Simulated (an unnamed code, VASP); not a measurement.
# HgBr (Kuzminite) in two plane-wave programs, part 2 of 3

One calculation is typed for both programs; each brings its own data sets and cutoff. How far apart do they land?

VASP 6.6.1 and the unnamed code.

So far: Starting point; the unnamed code: zone-centre phonons, PBEsol.

In doubt: the program warns that the response may not be converged on this k-mesh, which bears on dielectric and field responses.

## (3) VASP: zone-centre phonons, PBEsol

Level of this step: PBEsol; plane waves and PAW (Hg, Br) (VASP).

The same cell, functional and mesh now go to VASP, with its own data sets and cutoff.

Lines of VASP's logs that name or quote its potential files are left out.

Input file INCAR:

```
SYSTEM = HgBr
PREC = Accurate
ENCUT = 450
EDIFF = 1E-08
NELM = 100
ISMEAR = 0
SIGMA = 0.03
LREAL = .FALSE.
ALGO = Normal
GGA = PS
NBANDS = 25
LORBIT = 11
LWAVE = .FALSE.
LCHARG = .FALSE.
KPAR = 4
IBRION = 8
LEPSILON = .TRUE.
ISIF = 2
```

Input file POSCAR:

```
HgBr
1.0
   -2.3012768394      2.3012768394      5.6105694391
    2.3012768394     -2.3012768394      5.6105694391
    2.3012768394      2.3012768394     -5.6105694391
Hg Br
2 2
Direct
    0.8844375500      0.8844375500      0.0000000000
    0.1155624500      0.1155624500      0.0000000000
    0.6547355205      0.6547355205      0.0000000000
    0.3452644795      0.3452644795      0.0000000000
```

Input file KPOINTS:

```
Automatic mesh
0
Gamma
6 6 6
0 0 0
```

PAW data sets: Hg and Br (PBE family, release 64).

On the command line:

```bash
$ mpirun -np 4 vasp_std
```

Log:

```text
[banner, memory and clock lines left out]
running    4 mpi-ranks, on    1 nodes
 distrk:  each k-point on    1 cores,    4 groups
 distr:  one band on    1 cores,    1 groups

 POSCAR found type information on POSCAR HgBr
 POSCAR found :  2 types and       4 ions
|                                                                             |
|               ----> ADVICE to this user running VASP <----                  |
|                                                                             |
|     You enforced a specific xc type in the INCAR file but a different       |
|     [... a line on the potential file left out ...]
|     I HOPE YOU KNOW WHAT YOU ARE DOING!                                     |
|                                                                             |

 LDA part: xc-table for (Slater+PW92), standard interpolation
 POSCAR, INCAR and KPOINTS ok, starting setup
 FFT: planning ... GRIDC
 FFT: planning ... GRID_SOFT
 FFT: planning ... GRID
 WAVECAR not read
 entering main loop
       N       E                     dE             d eps       ncg     rms          rms(c)
DAV:   1     0.249394491524E+03    0.24939E+03   -0.16418E+04  1500   0.121E+03
DAV:   2     0.801560041655E+01   -0.24138E+03   -0.23454E+03  1707   0.297E+02
DAV:   3    -0.688078566882E+01   -0.14896E+02   -0.14834E+02  1793   0.720E+01
DAV:   4    -0.700895749822E+01   -0.12817E+00   -0.12803E+00  1694   0.681E+00
DAV:   5    -0.700967272205E+01   -0.71522E-03   -0.71504E-03  1773   0.530E-01    0.892E+00
DAV:   6    -0.641682862719E+01    0.59284E+00   -0.11097E+00  1956   0.127E+01    0.660E+00
DAV:   7    -0.638985689256E+01    0.26972E-01   -0.50367E-01  1595   0.416E+00    0.304E+00
DAV:   8    -0.638622894927E+01    0.36279E-02   -0.87854E-02  1644   0.301E+00    0.485E-01
DAV:   9    -0.638379068733E+01    0.24383E-02   -0.14150E-02  1644   0.136E+00    0.151E-01
DAV:  10    -0.638380054377E+01   -0.98564E-05   -0.11383E-03  1725   0.253E-01    0.596E-02
DAV:  11    -0.638379440405E+01    0.61397E-05   -0.23234E-04  1644   0.132E-01    0.339E-02
DAV:  12    -0.638379841816E+01   -0.40141E-05   -0.37376E-05  1660   0.387E-02    0.141E-02
DAV:  13    -0.638379765806E+01    0.76009E-06   -0.38673E-06  1627   0.151E-02    0.626E-03
DAV:  14    -0.638379754592E+01    0.11214E-06   -0.76488E-07  1706   0.658E-03    0.103E-03
DAV:  15    -0.638379754725E+01   -0.13256E-08   -0.11406E-07  1631   0.258E-03    0.679E-04
DAV:  16    -0.638379754564E+01    0.16130E-08   -0.27288E-09   865   0.294E-04
   1 F= -.63837975E+01 E0= -.63837975E+01  d E =-.110538E-19
 Linear response reoptimize wavefunctions to high precision
DAV:   1    -0.638379754791E+01   -0.22746E-08   -0.16815E-09  1234   0.224E-04
DAV:   2    -0.638379754796E+01   -0.45475E-10   -0.62371E-11   811   0.476E-05
 Linear response G [H, r] |phi>, progress :
  Direction:   1
       N       E                     dE             d eps       ncg     rms
RMM:   1    -0.197232068159E+03   -0.19723E+03   -0.56467E+01  2920   0.781E+01
RMM:   2    -0.184130873822E+03    0.13101E+02   -0.99578E+00  2386   0.168E+01
RMM:   3    -0.184188259229E+03   -0.57385E-01   -0.10889E-01  2473   0.153E+00
RMM:   4    -0.184188933482E+03   -0.67425E-03   -0.23463E-03  2542   0.183E-01
RMM:   5    -0.184188927931E+03    0.55507E-05   -0.88201E-05  2593   0.256E-02
RMM:   6    -0.184188925731E+03    0.22001E-05   -0.10000E-05  2655   0.457E-03
RMM:   7    -0.184188925464E+03    0.26704E-06   -0.23643E-05  2368   0.174E-03
RMM:   8    -0.184188925355E+03    0.10963E-06   -0.60889E-05  1789   0.131E-03
RMM:   9    -0.184188925519E+03   -0.16442E-06   -0.90592E-05  1539   0.126E-03
RMM:  10    -0.184188925523E+03   -0.45300E-08   -0.58775E-05  1435   0.125E-03
RMM:  11    -0.184188925833E+03   -0.30915E-06   -0.22885E-05  1389   0.125E-03
 Linear response G [H, r] |phi>, progress :
  Direction:   2
       N       E                     dE             d eps       ncg     rms
RMM:   1    -0.196838603508E+03   -0.19684E+03   -0.33681E+01  2936   0.785E+01
RMM:   2    -0.183989434657E+03    0.12849E+02   -0.10318E+01  2395   0.168E+01
RMM:   3    -0.184044805715E+03   -0.55371E-01   -0.12274E-01  2474   0.155E+00
RMM:   4    -0.184045013466E+03   -0.20775E-03   -0.30991E-03  2546   0.188E-01
RMM:   5    -0.184044969195E+03    0.44271E-04   -0.18769E-04  2580   0.268E-02
RMM:   6    -0.184044962208E+03    0.69866E-05   -0.52902E-05  2651   0.452E-03
RMM:   7    -0.184044962774E+03   -0.56551E-06   -0.58118E-05  2359   0.148E-03
RMM:   8    -0.184044958892E+03    0.38817E-05   -0.88342E-05  1790   0.101E-03
RMM:   9    -0.184044960476E+03   -0.15840E-05   -0.83334E-05  1552   0.949E-04
RMM:  10    -0.184044961549E+03   -0.10727E-05   -0.59737E-05  1417   0.943E-04
RMM:  11    -0.184044960231E+03    0.13180E-05   -0.84945E-05  1377   0.941E-04
 Linear response G [H, r] |phi>, progress :
  Direction:   3
[...]
RMM:   6    -0.147422973566E+01   -0.14554E-02   -0.12361E-04  3777   0.555E-02    0.191E-02
RMM:   7    -0.147644122863E+01   -0.22115E-02   -0.35467E-05  3724   0.303E-02    0.673E-03
RMM:   8    -0.147649387958E+01   -0.52651E-04   -0.11642E-06  3775   0.525E-03    0.283E-03
RMM:   9    -0.147661834430E+01   -0.12446E-03   -0.76000E-07  3671   0.444E-03    0.427E-04
[...]
RMM:  10    -0.297162555012E+01   -0.53651E-04    0.16095E-06  2306   0.322E-03    0.125E-03
RMM:  11    -0.297163151545E+01   -0.59653E-05    0.61591E-07  2195   0.130E-03    0.152E-04
RMM:  12    -0.297162772473E+01    0.37907E-05    0.65571E-07  2451   0.377E-04    0.170E-04
RMM:  13    -0.297162756020E+01    0.16453E-06    0.86889E-07  1971   0.311E-04    0.527E-05
RMM:  14    -0.297162814068E+01   -0.58048E-06   -0.28573E-07  1479   0.105E-04    0.252E-05
RMM:  15    -0.297162772585E+01    0.41484E-06    0.10751E-07  1152   0.970E-05    0.298E-06
 change of polarisation eV/A/(eV/A) component  3 :     0.219     0.349     5.620
 dielectric tensor                  component  3 :     0.334     0.531     9.556
 Linear response DOF=           4
 Linear response progress:
  Degree of freedom:   1/  4
       N       E                     dE             d eps       ncg     rms          rms(c)
RMM:   1    -0.383329850782E+00   -0.38333E+00   -0.15810E-01  5606   0.230E+00
RMM:   2    -0.382235383622E+00    0.10945E-02   -0.14190E-03  5325   0.254E-01    0.553E-02
RMM:   3    -0.381629619544E+00    0.60576E-03   -0.83707E-05  5317   0.452E-02    0.322E-02
RMM:   4    -0.381122772805E+00    0.50685E-03   -0.53874E-05  5390   0.362E-02    0.105E-02
RMM:   5    -0.381046731488E+00    0.76041E-04   -0.22605E-06  5607   0.830E-03    0.978E-04
RMM:   6    -0.381034231360E+00    0.12500E-04   -0.14556E-07  5433   0.175E-03    0.502E-04
RMM:   7    -0.381032670003E+00    0.15614E-05   -0.12533E-08  5639   0.798E-04    0.943E-05
RMM:   8    -0.381032743320E+00   -0.73317E-07   -0.15717E-09  5778   0.122E-04    0.567E-05
RMM:   9    -0.381032626625E+00    0.11669E-06   -0.11872E-09  5521   0.105E-04    0.835E-06
RMM:  10    -0.381032686068E+00   -0.59443E-07   -0.12264E-09  5858   0.317E-05    0.271E-06
RMM:  11    -0.381032728795E+00   -0.42727E-07   -0.12602E-09  5231   0.230E-05    0.876E-07
RMM:  12    -0.381032734886E+00   -0.60908E-08   -0.85982E-10  4363   0.201E-05    0.140E-07
 first order change of Fermi-energy  -0.72027E-05
 force on displaced ion       1 direction 1 :  -0.576  -0.000   0.000
 Born effective charge ion    1 direction 1 :   1.448   0.000   0.000
 Linear response progress:
  Degree of freedom:   2/  4
       N       E                     dE             d eps       ncg     rms          rms(c)
RMM:   1    -0.387689458089E+00   -0.38769E+00   -0.14640E-01  2447   0.234E+00
RMM:   2    -0.384809719559E+00    0.28797E-02   -0.24923E-03  2291   0.302E-01    0.184E-01
RMM:   3    -0.384113347142E+00    0.69637E-03   -0.18805E-04  2468   0.649E-02    0.123E-01
RMM:   4    -0.383510683440E+00    0.60266E-03   -0.68038E-05  2431   0.399E-02    0.327E-02
RMM:   5    -0.383399339368E+00    0.11134E-03   -0.50562E-06  2468   0.142E-02    0.457E-03
RMM:   6    -0.383417736901E+00   -0.18398E-04   -0.28869E-07  2461   0.282E-03    0.158E-03
RMM:   7    -0.383425991978E+00   -0.82551E-05   -0.19156E-08  2399   0.110E-03    0.254E-04
RMM:   8    -0.383427052390E+00   -0.10604E-05   -0.66460E-09  2439   0.354E-04    0.123E-04
RMM:   9    -0.383427301912E+00   -0.24952E-06   -0.37971E-09  2398   0.221E-04    0.312E-05
RMM:  10    -0.383427429450E+00   -0.12754E-06   -0.46440E-10  2432   0.663E-05    0.118E-05
RMM:  11    -0.383427440980E+00   -0.11530E-07   -0.15072E-10  2432   0.430E-05    0.364E-06
RMM:  12    -0.383427434453E+00    0.65270E-08    0.73414E-10  2382   0.277E-05    0.144E-06
 first order change of Fermi-energy   0.40035E+00
 force on displaced ion       1 direction 3 :  -0.000  -0.000 -15.208
 Born effective charge ion    1 direction 3 :   0.000   0.000   2.549
 Linear response progress:
  Degree of freedom:   3/  4
       N       E                     dE             d eps       ncg     rms          rms(c)
RMM:   1    -0.145768284415E+00   -0.14577E+00    0.75252E-02  7440   0.150E+00
RMM:   2    -0.144747487201E+00    0.10208E-02   -0.20696E-03  5200   0.230E-01    0.438E-02
RMM:   3    -0.144864146754E+00   -0.11666E-03   -0.37113E-05  5432   0.285E-02    0.244E-02
RMM:   4    -0.145021400885E+00   -0.15725E-03   -0.12904E-05  5526   0.179E-02    0.400E-03
RMM:   5    -0.145038692767E+00   -0.17292E-04   -0.38722E-07  5573   0.344E-03    0.171E-03
RMM:   6    -0.145036009249E+00    0.26835E-05   -0.43605E-08  5654   0.889E-04    0.645E-04
RMM:   7    -0.145035958926E+00    0.50323E-07   -0.12064E-08  5606   0.510E-04    0.847E-05
RMM:   8    -0.145035699229E+00    0.25970E-06   -0.61505E-09  5683   0.919E-05    0.314E-05
RMM:   9    -0.145035611514E+00    0.87716E-07   -0.65518E-09  5552   0.618E-05    0.664E-06
RMM:  10    -0.145035627708E+00   -0.16194E-07   -0.64417E-09  5376   0.229E-05    0.427E-06
RMM:  11    -0.145035649530E+00   -0.21822E-07   -0.52446E-09  4853   0.212E-05    0.310E-07
RMM:  12    -0.145035647700E+00    0.18296E-08   -0.14349E-08  3215   0.188E-05    0.148E-07
 first order change of Fermi-energy  -0.38549E-04
 force on displaced ion       3 direction 1 :  -1.272  -0.000   0.001
 Born effective charge ion    3 direction 1 :  -1.447   0.000  -0.000
 Linear response progress:
  Degree of freedom:   4/  4
       N       E                     dE             d eps       ncg     rms          rms(c)
RMM:   1    -0.149701551779E+00   -0.14970E+00    0.11104E-01  3311   0.160E+00
RMM:   2    -0.149732158135E+00   -0.30606E-04   -0.20503E-03  2312   0.259E-01    0.179E-01
RMM:   3    -0.149905986289E+00   -0.17383E-03   -0.13688E-04  2338   0.564E-02    0.111E-01
RMM:   4    -0.150111637956E+00   -0.20565E-03   -0.54478E-05  2365   0.329E-02    0.230E-02
RMM:   5    -0.150094793357E+00    0.16845E-04   -0.18314E-06  2442   0.812E-03    0.559E-03
RMM:   6    -0.150074752783E+00    0.20041E-04   -0.46158E-07  2340   0.276E-03    0.171E-03
RMM:   7    -0.150076366695E+00   -0.16139E-05   -0.36017E-08  2462   0.785E-04    0.439E-04
RMM:   8    -0.150077177468E+00   -0.81077E-06   -0.17923E-08  2414   0.294E-04    0.701E-05
RMM:   9    -0.150077097178E+00    0.80290E-07   -0.35634E-09  2470   0.963E-05    0.369E-05
RMM:  10    -0.150077218704E+00   -0.12153E-06   -0.15676E-09  2431   0.637E-05    0.891E-06
RMM:  11    -0.150077183676E+00    0.35028E-07    0.12217E-09  2491   0.315E-05    0.291E-06
RMM:  12    -0.150077179275E+00    0.44011E-08    0.21163E-09  2220   0.238E-05    0.102E-06
 first order change of Fermi-energy   0.98415E-01
 force on displaced ion       3 direction 3 :   0.000   0.000  -6.025
 Born effective charge ion    3 direction 3 :   0.000   0.000  -2.551
 Born effective charges drift removed
 Linear response finished
```

(Continued in part 3 of 3.)

[Lines on the potential files, build, host, timing and source positions are cut from VASP's logs without a mark.]

[Logs are printed without paths, hosts, clocks, repeated set-up lines and the standing remarks that a program may print on its own settings, such as how far it seeks lower states.]

[Hosts, paths, dates, database ids (printed as entryN), source tags and the programs' standing remarks are cut or masked in the printed files.]
